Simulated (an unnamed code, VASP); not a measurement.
# Cross-check of GeSe between VASP and the unnamed code, part 2 of 2

One calculation is typed for both programs; each brings its own data sets. How far apart do they land? The structure shown is the end of the unnamed-code relaxation below.

VASP 6.6.1 and the unnamed code.

So far. Step 3 (VASP: single point, PBE with D3(BJ), pair 1): The run ends at a pressure of -0.16 GPa, with forces up to 0.020 eV/Å.

## 6. VASP: single point, PBE with D3(BJ), pair 2

Level of this step: PBE with D3(BJ); plane waves and PAW (Se, Ge_d) (VASP).

The same cell, functional, mesh and smearing now go to VASP, with its own data sets.

Input file INCAR:

```
SYSTEM = GeSe
PREC = Accurate
ENCUT = 500
EDIFF = 1E-06
NELM = 120
ISMEAR = -1
SIGMA = 0.02
LREAL = .FALSE.
ALGO = Normal
GGA = PE
IVDW = 12
NBANDS = 49
LORBIT = 11
LWAVE = .FALSE.
LCHARG = .FALSE.
ISIF = 2
LASPH = .TRUE.
GGA_COMPAT = .FALSE.
EFERMI = MIDGAP
KPAR = 2
```

Input file POSCAR:

```
GeSe
1.0
   11.0221414707      0.0000000000      0.0000000000
    0.0000000000      3.9258635962      0.0000000000
    0.0000000000      0.0000000000      4.3324643600
Se Ge
4 4
Direct
    0.8556621114      0.2500000000      0.4963609312
    0.1443378886      0.7500000000      0.5036390688
    0.6443378886      0.7500000000      0.9963609312
    0.3556621114      0.2500000000      0.0036390688
    0.1252313243      0.2500000000      0.1082627487
    0.8747686757      0.7500000000      0.8917372513
    0.3747686757      0.7500000000      0.6082627487
    0.6252313243      0.2500000000      0.3917372513
```

Input file KPOINTS:

```
Automatic mesh
0
Gamma
3 7 6
0 0 0
```

The projector-augmented-wave data sets are Se and Ge_d (PBE family, release 64).

On the command line:

```
mpirun -np 2 vasp_std
```

Numbers of over 12 decimals in the logs are rounded to 6 here.

The log of the run:

```text
[... set-up lines as in an earlier step ...]
 entering main loop
       N       E                     dE             d eps       ncg     rms          rms(c)
DAV:   1     0.904987294945E+03    0.90499E+03   -0.35514E+04  3964   0.335E+03
DAV:   2     0.145032402869E+03   -0.75995E+03   -0.72896E+03  3136   0.950E+02
DAV:   3    -0.201029552403E+02   -0.16514E+03   -0.15655E+03  3574   0.224E+02
DAV:   4    -0.337580344581E+02   -0.13655E+02   -0.13402E+02  3796   0.709E+01
[...]
DAV:  11    -0.338449672674E+02   -0.32699E-04   -0.66630E-05  3932   0.524E-02    0.130E-02
DAV:  12    -0.338449616748E+02    0.55926E-05   -0.14317E-05  3285   0.193E-02    0.328E-03
DAV:  13    -0.338449621027E+02   -0.42789E-06   -0.27373E-06  2756   0.965E-03
   1 F= -.36709620E+02 E0= -.36709620E+02  d E =-.171135E-08
```

OUTCAR, selected parts (step 6):

```text
 Edisp (eV)   -2.86466

  Total       0.04904     0.01336     0.74294     0.00000     0.00000     0.00000
  in kB       0.41915     0.11420     6.34936     0.00000     0.00000     0.00000
  external pressure =        2.29 kB  Pullay stress =        0.00 kB

 POSITION                                       TOTAL-FORCE (eV/Angst)
 -----------------------------------------------------------------------------------
      9.43123      0.98147      2.15047         0.006179     -0.000000     -0.010478
      1.59091      2.94440      2.18200        -0.006179     -0.000000      0.010478
      7.10198      2.94440      4.31670        -0.006179     -0.000000     -0.010478
      3.92016      0.98147      0.01577         0.006179     -0.000000      0.010478
      1.38032      0.98147      0.46904        -0.012216     -0.000000     -0.012283
      9.64182      2.94440      3.86342         0.012216      0.000000      0.012283
      4.13075      2.94440      2.63528         0.012216     -0.000000     -0.012283
      6.89139      0.98147      1.69719        -0.012216     -0.000000      0.012283
 -----------------------------------------------------------------------------------
    total drift:                                0.000000      0.000000     -0.000000

  FREE ENERGIE OF THE ION-ELECTRON SYSTEM (eV)
  ---------------------------------------------------
  free  energy   TOTEN  =       -36.7096200528 eV

  energy  without entropy=      -36.7096200511  energy(sigma->0) =      -36.70962005

[... 1 part as in an earlier step ...]

[... 2 further parts left out ...]
[key lines of the parts left out:]
E-fermi :   4.5178
```

The run ends at a pressure of 0.23 GPa, with forces up to 0.017 eV/Å.

## 7. Differences

What differs besides the data sets and the points named for the pairs above, as far as they apply: the data sets hold 120 valence electrons in the unnamed code (on its PAW soft_1 files) and 80 in VASP. Total energies have different zeros and are not compared.

Both answers:

```tsv
quantity	unnamed code	VASP	difference
pressure (GPa)	0.21	0.23	-0.02
gap on the k mesh (eV)	0.654	0.647	+0.006
```

The largest component of a force difference here is 14 meV/Å. A gap on the mesh is an upper bound, since the band edges may lie between its points.

## 8. The unnamed code: relaxation, PBE with D3(BJ)

This run makes the geometry at which the two programs are then compared. The cell compared in this pair holds 187.81 Å³, against 187.47 Å³ for the pair before.

The structure compared here is the end of the unnamed-code relaxation.

Input file input.yaml:

```yaml
crystal:
  lattice:
    - [10.9998039325, 0.0, 0.0]
    - [0.0, 3.88943133, 0.0]
    - [0.0, 0.0, 4.37667318]
  atoms:
    - { symbol: Se, position: [0.8547563, 0.25, 0.4979752] }
    - { symbol: Se, position: [0.1452437, 0.75, 0.5020248] }
    - { symbol: Se, position: [0.6452437, 0.75, 0.9979752] }
    - { symbol: Se, position: [0.3547563, 0.25, 0.0020248] }
    - { symbol: Ge, position: [0.1236143, 0.25, 0.1132236] }
    - { symbol: Ge, position: [0.8763857, 0.75, 0.8867764] }
    - { symbol: Ge, position: [0.3763857, 0.75, 0.6132236] }
    - { symbol: Ge, position: [0.6236143, 0.25, 0.3867764] }
kpoints:
  mp_grid: { grid: [3, 7, 6] }
scf:
  occupations: { method: fermi_dirac, width: 0.02 }
hamiltonian:
  xc: pbe
  pseudopotentials: { kind: paw, paw: { folder: soft_1 } }
  dispersion: d3bj
basis:
  ecutwfc: 600
output:
  forces: true
  stress: true
  write_density: true
  write_potential: true
  elf: true
  volumetric_format: npy
relax:
  f_tol: 0.005
  max_steps: 70
  cell: { stress_tol: 0.02, p_target: 0, fix: [c, alpha, beta, gamma] }
```

On the command line:

```
dft run input.yaml --threads 4 --pin off --max-ram 10240MiB --backend cpu --events-out ev --progress --plain --runs-dir out
```

The log of the run:

```text
[...]
Crystal: 8 atoms, lattice volume = 187.247 Å³
Basis set: ecut = 600 eV, 6257 PW (Γ), exchange–correlation on 180×64×72 points (8 copies of the dense FFT grid, shifted against one another)
Bands: 72, of which v1, the nominal top of the filled ones, is band 60 counted from 1 (59 counted from 0)
Symmetry: 8 space group operations
[...]
k-points: 32 of 126
[...]
atoms:
    - { symbol: Se, position: [0.855114, 0.250000, 0.497333] }
    - { symbol: Se, position: [0.144886, 0.750000, 0.502667] }
    - { symbol: Se, position: [0.644886, 0.750000, 0.997333] }
    - { symbol: Se, position: [0.355114, 0.250000, 0.00266667] }
    - { symbol: Ge, position: [0.124350, 0.250000, 0.110544] }
    - { symbol: Ge, position: [0.875650, 0.750000, 0.889456] }
    - { symbol: Ge, position: [0.375650, 0.750000, 0.610544] }
    - { symbol: Ge, position: [0.624350, 0.250000, 0.389456] }
[key lines of the parts left out:]
SCF converged after 5 iterations
Free energy (F): -39060.978542 eV
Fermi energy:    8.460976 eV
P = ⅓ Tr σ = 0.1080 GPa (1.080 kbar)
```

Together with a second run for the bands (not shown), it took 1.9 min on 4 threads of Arm Neoverse V1, shared host.

## 9. VASP: single point, PBE with D3(BJ), pair 3

The same cell, functional, mesh and smearing now go to VASP, with its own data sets.

INCAR is that of step 6.

Input file POSCAR:

```
GeSe
1.0
   10.9975406168      0.0000000000      0.0000000000
    0.0000000000      3.9018554630      0.0000000000
    0.0000000000      0.0000000000      4.3766731800
Se Ge
4 4
Direct
    0.8551136202      0.2500000000      0.4973333292
    0.1448863798      0.7500000000      0.5026666708
    0.6448863798      0.7500000000      0.9973333292
    0.3551136202      0.2500000000      0.0026666708
    0.1243496451      0.2500000000      0.1105435301
    0.8756503549      0.7500000000      0.8894564699
    0.3756503549      0.7500000000      0.6105435301
    0.6243496451      0.2500000000      0.3894564699
```

KPOINTS is that of step 6.

On the command line:

```
mpirun -np 2 vasp_std
```

The log of the run:

```text
[... set-up lines as in an earlier step ...]
 entering main loop
       N       E                     dE             d eps       ncg     rms          rms(c)
DAV:   1     0.901261573834E+03    0.90126E+03   -0.35693E+04  3984   0.338E+03
DAV:   2     0.145009425588E+03   -0.75625E+03   -0.72567E+03  3136   0.943E+02
DAV:   3    -0.201022577724E+02   -0.16511E+03   -0.15680E+03  3633   0.224E+02
DAV:   4    -0.338003871030E+02   -0.13698E+02   -0.13456E+02  3794   0.709E+01
[...]
DAV:  11    -0.338501769950E+02   -0.30566E-04   -0.61941E-05  3952   0.528E-02    0.129E-02
DAV:  12    -0.338501717659E+02    0.52290E-05   -0.13372E-05  3250   0.188E-02    0.322E-03
DAV:  13    -0.338501722532E+02   -0.48730E-06   -0.26822E-06  2796   0.960E-03
   1 F= -.36714923E+02 E0= -.36714923E+02  d E =-.887353E-09
```

Parts of OUTCAR (step 9):

```text
 Edisp (eV)   -2.86475

  Total       0.05033     0.02294     0.37487     0.00000    -0.00000     0.00000
  in kB       0.42941     0.19570     3.19797     0.00000    -0.00000     0.00000
  external pressure =        1.27 kB  Pullay stress =        0.00 kB

 POSITION                                       TOTAL-FORCE (eV/Angst)
 -----------------------------------------------------------------------------------
      9.40415      0.97546      2.17667         0.010879     -0.000000     -0.009294
      1.59339      2.92639      2.20001        -0.010879     -0.000000      0.009294
      7.09216      2.92639      4.36500        -0.010879     -0.000000     -0.009294
      3.90538      0.97546      0.01167         0.010879     -0.000000      0.009294
      1.36754      0.97546      0.48381        -0.012036      0.000000     -0.010479
      9.63000      2.92639      3.89286         0.012036      0.000000      0.010479
      4.13123      2.92639      2.67215         0.012036      0.000000     -0.010479
      6.86631      0.97546      1.70452        -0.012036      0.000000      0.010479
 -----------------------------------------------------------------------------------
    total drift:                               -0.000000     -0.000000     -0.000000

  FREE ENERGIE OF THE ION-ELECTRON SYSTEM (eV)
  ---------------------------------------------------
  free  energy   TOTEN  =       -36.7149228395 eV

  energy  without entropy=      -36.7149228386  energy(sigma->0) =      -36.71492284

[... 1 part as in an earlier step ...]

[... 2 further parts left out ...]
[key lines of the parts left out:]
E-fermi :   4.5099
```

The run ends at a pressure of 0.13 GPa, with forces up to 0.016 eV/Å.

## 10. Comparison

What differs besides the data sets and the points named for the pairs above, as far as they apply: the data sets hold 120 valence electrons in the unnamed code (on its PAW soft_1 files) and 80 in VASP. Total energies have different zeros and are not compared.

Both answers:

```tsv
quantity	unnamed code	VASP	difference
pressure (GPa)	0.11	0.13	-0.02
gap on the k mesh (eV)	0.678	0.672	+0.007
```

The largest component of a force difference here is 13 meV/Å. A gap on the mesh is an upper bound, since the band edges may lie between its points.

## 11. Outcome

* difference in gap on the k mesh (single point, PBE with D3(BJ), pair 1): 0.0073 eV
* r.m.s. force difference (single point, PBE with D3(BJ), pair 1): 9.7 meV/Å
* difference in gap on the k mesh (single point, PBE with D3(BJ), pair 2): 0.0064 eV
* r.m.s. force difference (single point, PBE with D3(BJ), pair 2): 9.4 meV/Å
* difference in gap on the k mesh (single point, PBE with D3(BJ), pair 3): 0.0068 eV
* r.m.s. force difference (single point, PBE with D3(BJ), pair 3): 9.3 meV/Å

In words: The r.m.s. force difference is 9.7 meV/Å (single point, PBE with D3(BJ), pair 1), within the 12 meV/Å picked in this series as the mark of a large difference. The data sets hold unlike numbers of valence electrons (120 in the unnamed code and 80 in VASP), so part of the differences may come from the potentials. Such differences can come from data sets, numerical settings and the points named under the comparisons, not from the functional's error against experiment.

[Lines on the potential files, build, host, timing and source positions are cut from VASP's logs without a mark.]

[Logs are printed without paths, hosts, clocks, repeated set-up lines and the standing remarks that a program may print on its own settings, such as how far it seeks lower states.]

[Hosts, paths, dates, database ids (printed as entryN), source tags and the programs' standing remarks are cut or masked in the printed files.]

[VASP runs that did not converge can be left out without a line of their own.]
